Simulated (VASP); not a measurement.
# TePb2S (P4/mmm) in VASP: single point with PBEsol

Aim: the single point of TePb2S with PBEsol.

Program: VASP 6.6.1. These are calculated values, not measurements. Logs are shortened: lines on timing, memory, paths and dates and some standing lists are left out, and cuts for length are marked.

## 1. The cell of the first run

Symmetry: P4/mmm, No. 123, tetragonal system. Conventional cell: a = 4.474 Å, b = 4.474 Å, c = 6.351 Å, α = 90.00°, β = 90.00°, γ = 90.00°. Te (site symmetry 4/mmm) has 6 Pb at 3.16 to 3.18 Å within 4.2 Å. Within 4.2 Å of Pb (site symmetry 4/mmm) lie 4 Te at 3.16 Å and 2 S at 3.18 Å. Pb (site symmetry 4/mmm) has 4 S at 3.16 Å and 2 Te at 3.18 Å within 4.2 Å. S (site symmetry 4/mmm) has 6 Pb at 3.16 to 3.18 Å within 4.2 Å.

## 2. Single point, PBEsol

Input file INCAR:

```
SYSTEM = TePb2S
PREC = Accurate
ENCUT = 500
EDIFF = 1E-6
ISMEAR = 0
SIGMA = 0.01
LREAL = .False.
LASPH = .True.
NELM = 120
ALGO = Normal
ISIF = 2
LWAVE = .False.
LCHARG = .True.
GGA = PS
LELF = .True.
LVHAR = .True.
NBANDS = 28
GGA_COMPAT = .False.
```

Input file KPOINTS:

```
Automatic mesh
0
Gamma
  5 5 4
  0 0 0
```

Input file POSCAR:

```
TePb2S
1.0
    4.4744940000      0.0000000000      0.0000000000
    0.0000000000      4.4744940000      0.0000000000
    0.0000000000      0.0000000000      6.3508530000
Te Pb S
1 2 1
Direct
    0.5000000000      0.5000000000      0.0000000000
    0.0000000000      0.0000000000      0.0000000000
    0.5000000000      0.5000000000      0.5000000000
    0.0000000000      0.0000000000      0.5000000000
```

Potentials or basis: VASP PAW PBE potentials, release 64 (Te, Pb_d, S).

The run is started by

```sh
$ cat potpaw_PBE.64/Te/POTCAR potpaw_PBE.64/Pb_d/POTCAR potpaw_PBE.64/S/POTCAR > POTCAR
$ mpirun -np 1 vasp_std > vasp.out
```

OUTCAR:

```text
SYSTEM = TePb2S
   PREC = Accurate
   ENCUT = 500
   EDIFF = 1E-6
   ISMEAR = 0
   LREAL = .False.
   LASPH = .True.
   NELM = 120
   ISIF = 2
   GGA = PS

 ion  position               nearest neighbor table
   1  0.500  0.500  0.000-   2 3.16   2 3.16   2 3.16   2 3.16   3 3.18   3 3.18
   2  0.000  0.000  0.000-   1 3.16   1 3.16   1 3.16   1 3.16   4 3.18   4 3.18
   3  0.500  0.500  0.500-   4 3.16   4 3.16   4 3.16   4 3.16   1 3.18   1 3.18
   4  0.000  0.000  0.500-   3 3.16   3 3.16   3 3.16   3 3.16   2 3.18   2 3.18

  LATTYP: Found a simple tetragonal cell.
 ALAT       =     4.4744940000
 C/A-ratio  =     1.4193455171

  Lattice vectors:

 A1 = (   4.4744940000,   0.0000000000,   0.0000000000)
 A2 = (   0.0000000000,   4.4744940000,   0.0000000000)
 A3 = (   0.0000000000,   0.0000000000,   6.3508530000)

Analysis of symmetry for initial positions (statically):
=====================================================================
 Subroutine PRICEL returns:
 Original cell was already a primitive cell.

 Routine SETGRP: Setting up the symmetry group for a
 simple tetragonal supercell.

 Subroutine GETGRP returns: Found 16 space group operations
 (whereof 16 operations were pure point group operations)
 out of a pool of 16 trial point group operations.

The static configuration has the point symmetry D_4h.

Analysis of symmetry for dynamics (positions and initial velocities):
=====================================================================
 Subroutine PRICEL returns:
 Original cell was already a primitive cell.

 Routine SETGRP: Setting up the symmetry group for a
 simple tetragonal supercell.

 Subroutine GETGRP returns: Found 16 space group operations
 (whereof 16 operations were pure point group operations)
 out of a pool of 16 trial point group operations.

The dynamic configuration has the point symmetry D_4h.

 Subroutine INISYM returns: Found 16 space group operations
 (whereof 16 operations are pure point group operations),
 and found     1 'primitive' translations

----------------------------------------------------------------------------------------

                                     Primitive cell

  volume of cell :     127.1510

  direct lattice vectors                    reciprocal lattice vectors
     4.474494000  0.000000000  0.000000000     0.223488958  0.000000000  0.000000000
     0.000000000  4.474494000  0.000000000     0.000000000  0.223488958  0.000000000
     0.000000000  0.000000000  6.350853000     0.000000000  0.000000000  0.157459163

  length of vectors
     4.474494000  4.474494000  6.350853000     0.223488958  0.223488958  0.157459163

  position of ions in fractional coordinates (direct lattice)
     0.500000000  0.500000000  0.000000000
     0.000000000  0.000000000  0.000000000
     0.500000000  0.500000000  0.500000000
     0.000000000  0.000000000  0.500000000

  ion indices of the primitive-cell ions
   primitive index   ion index
                 1           1
                 2           2
                 3           3
                 4           4

----------------------------------------------------------------------------------------

 KPOINTS: Automatic mesh

Automatic generation of k-mesh.
 Grid dimensions read from file:
 generate k-points for:    5    5    4

 Generating k-lattice:

  Cartesian coordinates                     Fractional coordinates (reciprocal lattice)
     0.044697792  0.000000000  0.000000000     0.200000000  0.000000000  0.000000000
     0.000000000  0.044697792  0.000000000     0.000000000  0.200000000  0.000000000
     0.000000000  0.000000000  0.039364791     0.000000000  0.000000000  0.250000000

  Length of vectors
     0.044697792  0.044697792  0.039364791

  Shift w.r.t. Gamma in fractional coordinates (k-lattice)
     0.000000000  0.000000000  0.000000000

 Subroutine IBZKPT returns following result:
 ===========================================

 Found     18 irreducible k-points:

 Following reciprocal coordinates:
            Coordinates               Weight
  0.000000  0.000000  0.000000      1.000000
  0.200000  0.000000  0.000000      4.000000
  0.400000  0.000000  0.000000      4.000000
  0.200000  0.200000  0.000000      4.000000
  0.400000  0.200000  0.000000      8.000000
  0.400000  0.400000  0.000000      4.000000
[... 10 lines left out ...]
  0.400000  0.200000  0.500000      8.000000
  0.400000  0.400000  0.500000      4.000000
   k-points           NKPTS =     18   k-points in BZ     NKDIM =     18   number of bands    NBANDS=     28
   number of dos      NEDOS =    301   number of ions     NIONS =      4
   total plane-waves  NPLWV =  62208
   dimension x,y,z NGX =    36 NGY =   36 NGZ =   48
   dimension x,y,z NGXF=    72 NGYF=   72 NGZF=   96
   ions per type =               1   2   1
   NGX,Y,Z   is equivalent  to a cutoff of  13.38, 13.38, 12.56 a.u.
   NGXF,Y,Z  is equivalent  to a cutoff of  26.75, 26.75, 25.13 a.u.
 SYSTEM =  TePb2S
   PREC   = accura    normal or accurate (medium, high low for compatibility)
   ISTART =      0    job   : 0-new  1-cont  2-samecut
   ICHARG =      2    charge: 1-file 2-atom 10-const
   ISPIN  =      1    spin polarized calculation?
   LNONCOLLINEAR =      F non collinear calculations
   LSORBIT =      F    spin-orbit coupling
   LASPH  =      T    aspherical Exc in radial PAW
   ENCUT  =  500.0 eV  36.75 Ry    6.06 a.u.   8.16  8.16 11.58*2*pi/ulx,y,z
   NELM   =    120;   NELMIN=  2; NELMDL= -5     # of ELM steps
   EDIFF  = 0.1E-05   stopping-criterion for ELM
   LREAL  =      F    real-space projection
   EDIFFG = 0.1E-04   stopping-criterion for IOM
   NSW    =      0    number of steps for IOM
   IBRION =     -1    ionic relax: 0-MD 1-quasi-New 2-CG
   NFREE  =      0    steps in history (QN), initial steepest desc. (CG)
   ISIF   =      2    stress and relaxation
   ISYM   =      2    0-nonsym 1-usesym 2-fastsym
   POTIM  = 0.5000    time-step for ionic-motion
   TEBEG  =    0.0;   TEEND  =   0.0 temperature during run
   PSTRESS=    0.0 pullay stress
   NELECT =      40.0000    total number of electrons
   NUPDOWN=      -1.0000    fix difference up-down
   EMIN   =  10.00;   EMAX   =-10.00  energy-range for DOS
   EFERMI =   0.00;   METHOD = LEGACY
   ISMEAR =     0;   SIGMA  =   0.01  broadening in eV -4-tet -1-fermi 0-gaus
   EFERMI_NEDOS =   21; number of points for ismear=-14 and -15
   IALGO  =     38    algorithm
   IMIX   =      4    mixing-type and parameters
     AMIX     =   0.40;   BMIX     =  1.00
     AMIX_MAG =   1.60;   BMIX_MAG =  1.00
  volume/ion in A,a.u.               =      31.79       214.51
  Fermi-wavevector in a.u.,A,eV,Ry     =   1.113409  2.104039 16.866875  1.239680
  Thomas-Fermi vector in A             =   2.249994
   LORBIT       =      0    0 simple, 1 ext, 2 COOP (PROOUT), +10 PAW based schemes
   GGA     = PS    functional components
   LHFCALC =     F    Hartree Fock is set to
   AEXX    =    0.0000 exact exchange contribution
   IVDW    =     0    specifies the selected vdW correction
   LEPSILON=     F    determine dielectric tensor
   LRPA    =     F    only Hartree local field effects (RPA)
 non-spin polarized calculation
 Gauss-broadening in eV      SIGMA  =   0.01
  energy-cutoff  :      500.00
  volume of cell :      127.15
 maximum number of plane-waves:      3244
 NGX is ok and might be reduce to    36
   NGX = 17   NGY = 17   NGZ = 23

 number of electron      40.0000001 magnetization

 Free energy of the ion-electron system (eV)
  ---------------------------------------------------
  ext. energy  EPLUGINS =         0.00000000
  ---------------------------------------------------
  free energy    TOTEN  =       -17.28548525 eV

  energy without entropy =      -17.28548525  energy(sigma->0) =      -17.28548525

 E-fermi :   4.6254     XC(G=0):  -9.3723

 val. band max:        4.5603718852   @ k =   0.4000   0.0000   0.2500
 cond. band min:       5.3146140038   @ k =   0.4000   0.0000   0.5000
 fundamental gap:      0.7542421187
 Fermi energy:         4.6254027397

 k-point     1 :       0.0000    0.0000    0.0000
  band No.  band energies     occupation
      1     -11.9263      2.00000
      2     -11.8642      2.00000
      3     -11.8587      2.00000
      4     -11.8587      2.00000
      5     -11.8364      2.00000
      6     -11.8113      2.00000
[... 20 lines left out ...]
     27      10.9012      0.00000
     28      11.1165      0.00000

 k-point     2 :       0.2000    0.0000    0.0000
  band No.  band energies     occupation
      1     -11.9177      2.00000
      2     -11.8601      2.00000
      3     -11.8580      2.00000
      4     -11.8574      2.00000
      5     -11.8401      2.00000
      6     -11.8168      2.00000
[... 20 lines left out ...]
     27      10.6204      0.00000
     28      10.8995      0.00000

 k-point     3 :       0.4000    0.0000    0.0000
  band No.  band energies     occupation
      1     -11.9044      2.00000
      2     -11.8624      2.00000
      3     -11.8554      2.00000
      4     -11.8469      2.00000
      5     -11.8458      2.00000
      6     -11.8303      2.00000
[... 20 lines left out ...]
     27      11.6009      0.00000
     28      12.0470      0.00000

 k-point     4 :       0.2000    0.2000    0.0000
  band No.  band energies     occupation
      1     -11.9137      2.00000
      2     -11.8615      2.00000
      3     -11.8581      2.00000
      4     -11.8521      2.00000
      5     -11.8482      2.00000
      6     -11.8249      2.00000
[... 392 lines left out ...]
     27      11.2921      0.00000
     28      11.8884      0.00000

 k-point    17 :       0.4000    0.2000    0.5000
  band No.  band energies     occupation
      1     -11.8919      2.00000
      2     -11.8664      2.00000
      3     -11.8625      2.00000
      4     -11.8575      2.00000
      5     -11.8420      2.00000
      6     -11.8386      2.00000
[... 20 lines left out ...]
     27      12.1073      0.00000
     28      12.2353      0.00000

 k-point    18 :       0.4000    0.4000    0.5000
  band No.  band energies     occupation
      1     -11.8863      2.00000
      2     -11.8746      2.00000
      3     -11.8735      2.00000
      4     -11.8618      2.00000
      5     -11.8588      2.00000
      6     -11.8324      2.00000
[... 20 lines left out ...]
     27      11.9665      0.00000
     28      11.9763      0.00000

------------------------ aborting loop because EDIFF is reached ----------------------------------------

  FORCE on cell =-STRESS in cart. coord.  units (eV):
  Direction    XX          YY          ZZ          XY          YZ          ZX
  --------------------------------------------------------------------------------------
  -------------------------------------------------------------------------------------
  Total       -2.1350148     -2.1350148     -2.0638467      0.0000000     -0.0000000      0.0000000
  in kB      -26.9024323    -26.9024323    -26.0056730      0.0000000     -0.0000000      0.0000000
  external PRESSURE =     -26.6035125 kB  Pullay stress =       0.0000000 kB

 VOLUME and BASIS-vectors are now :
 -----------------------------------------------------------------------------
  energy-cutoff  :      500.00
  volume of cell :      127.15
      direct lattice vectors                 reciprocal lattice vectors
     4.474494000  0.000000000  0.000000000     0.223488958  0.000000000  0.000000000
     0.000000000  4.474494000  0.000000000     0.000000000  0.223488958  0.000000000
     0.000000000  0.000000000  6.350853000     0.000000000  0.000000000  0.157459163

 POSITION                                       TOTAL-FORCE (eV/Angst)
 -----------------------------------------------------------------------------------
      2.23725      2.23725      0.00000         0.000000      0.000000      0.000000
      0.00000      0.00000      0.00000         0.000000      0.000000      0.000000
      2.23725      2.23725      3.17543         0.000000      0.000000      0.000000
      0.00000      0.00000      3.17543         0.000000      0.000000      0.000000
 -----------------------------------------------------------------------------------
    total drift:                                0.000000      0.000000      0.000000

  FREE ENERGIE OF THE ION-ELECTRON SYSTEM (eV)
  ---------------------------------------------------
  free  energy   TOTEN  =       -17.2854852487 eV

  energy  without entropy=      -17.2854852487  energy(sigma->0) =      -17.28548525
```

It took 49 s on 1 thread of Intel Xeon 8481C, shared host; peak memory 0.26 GiB.

What came out:

| Property | Result |
| --- | --- |
| Free energy | -17.2855 eV |
| Pressure | -2.7 GPa |
| Band gap on the k mesh | 0.75 eV (least direct gap 0.76 eV) |

Caveat: the PAW data sets were made with another functional, which shifts forces and pressure a little; spin-orbit coupling is left out, which moves the levels of the heavy elements. A k mesh can miss the band edges.
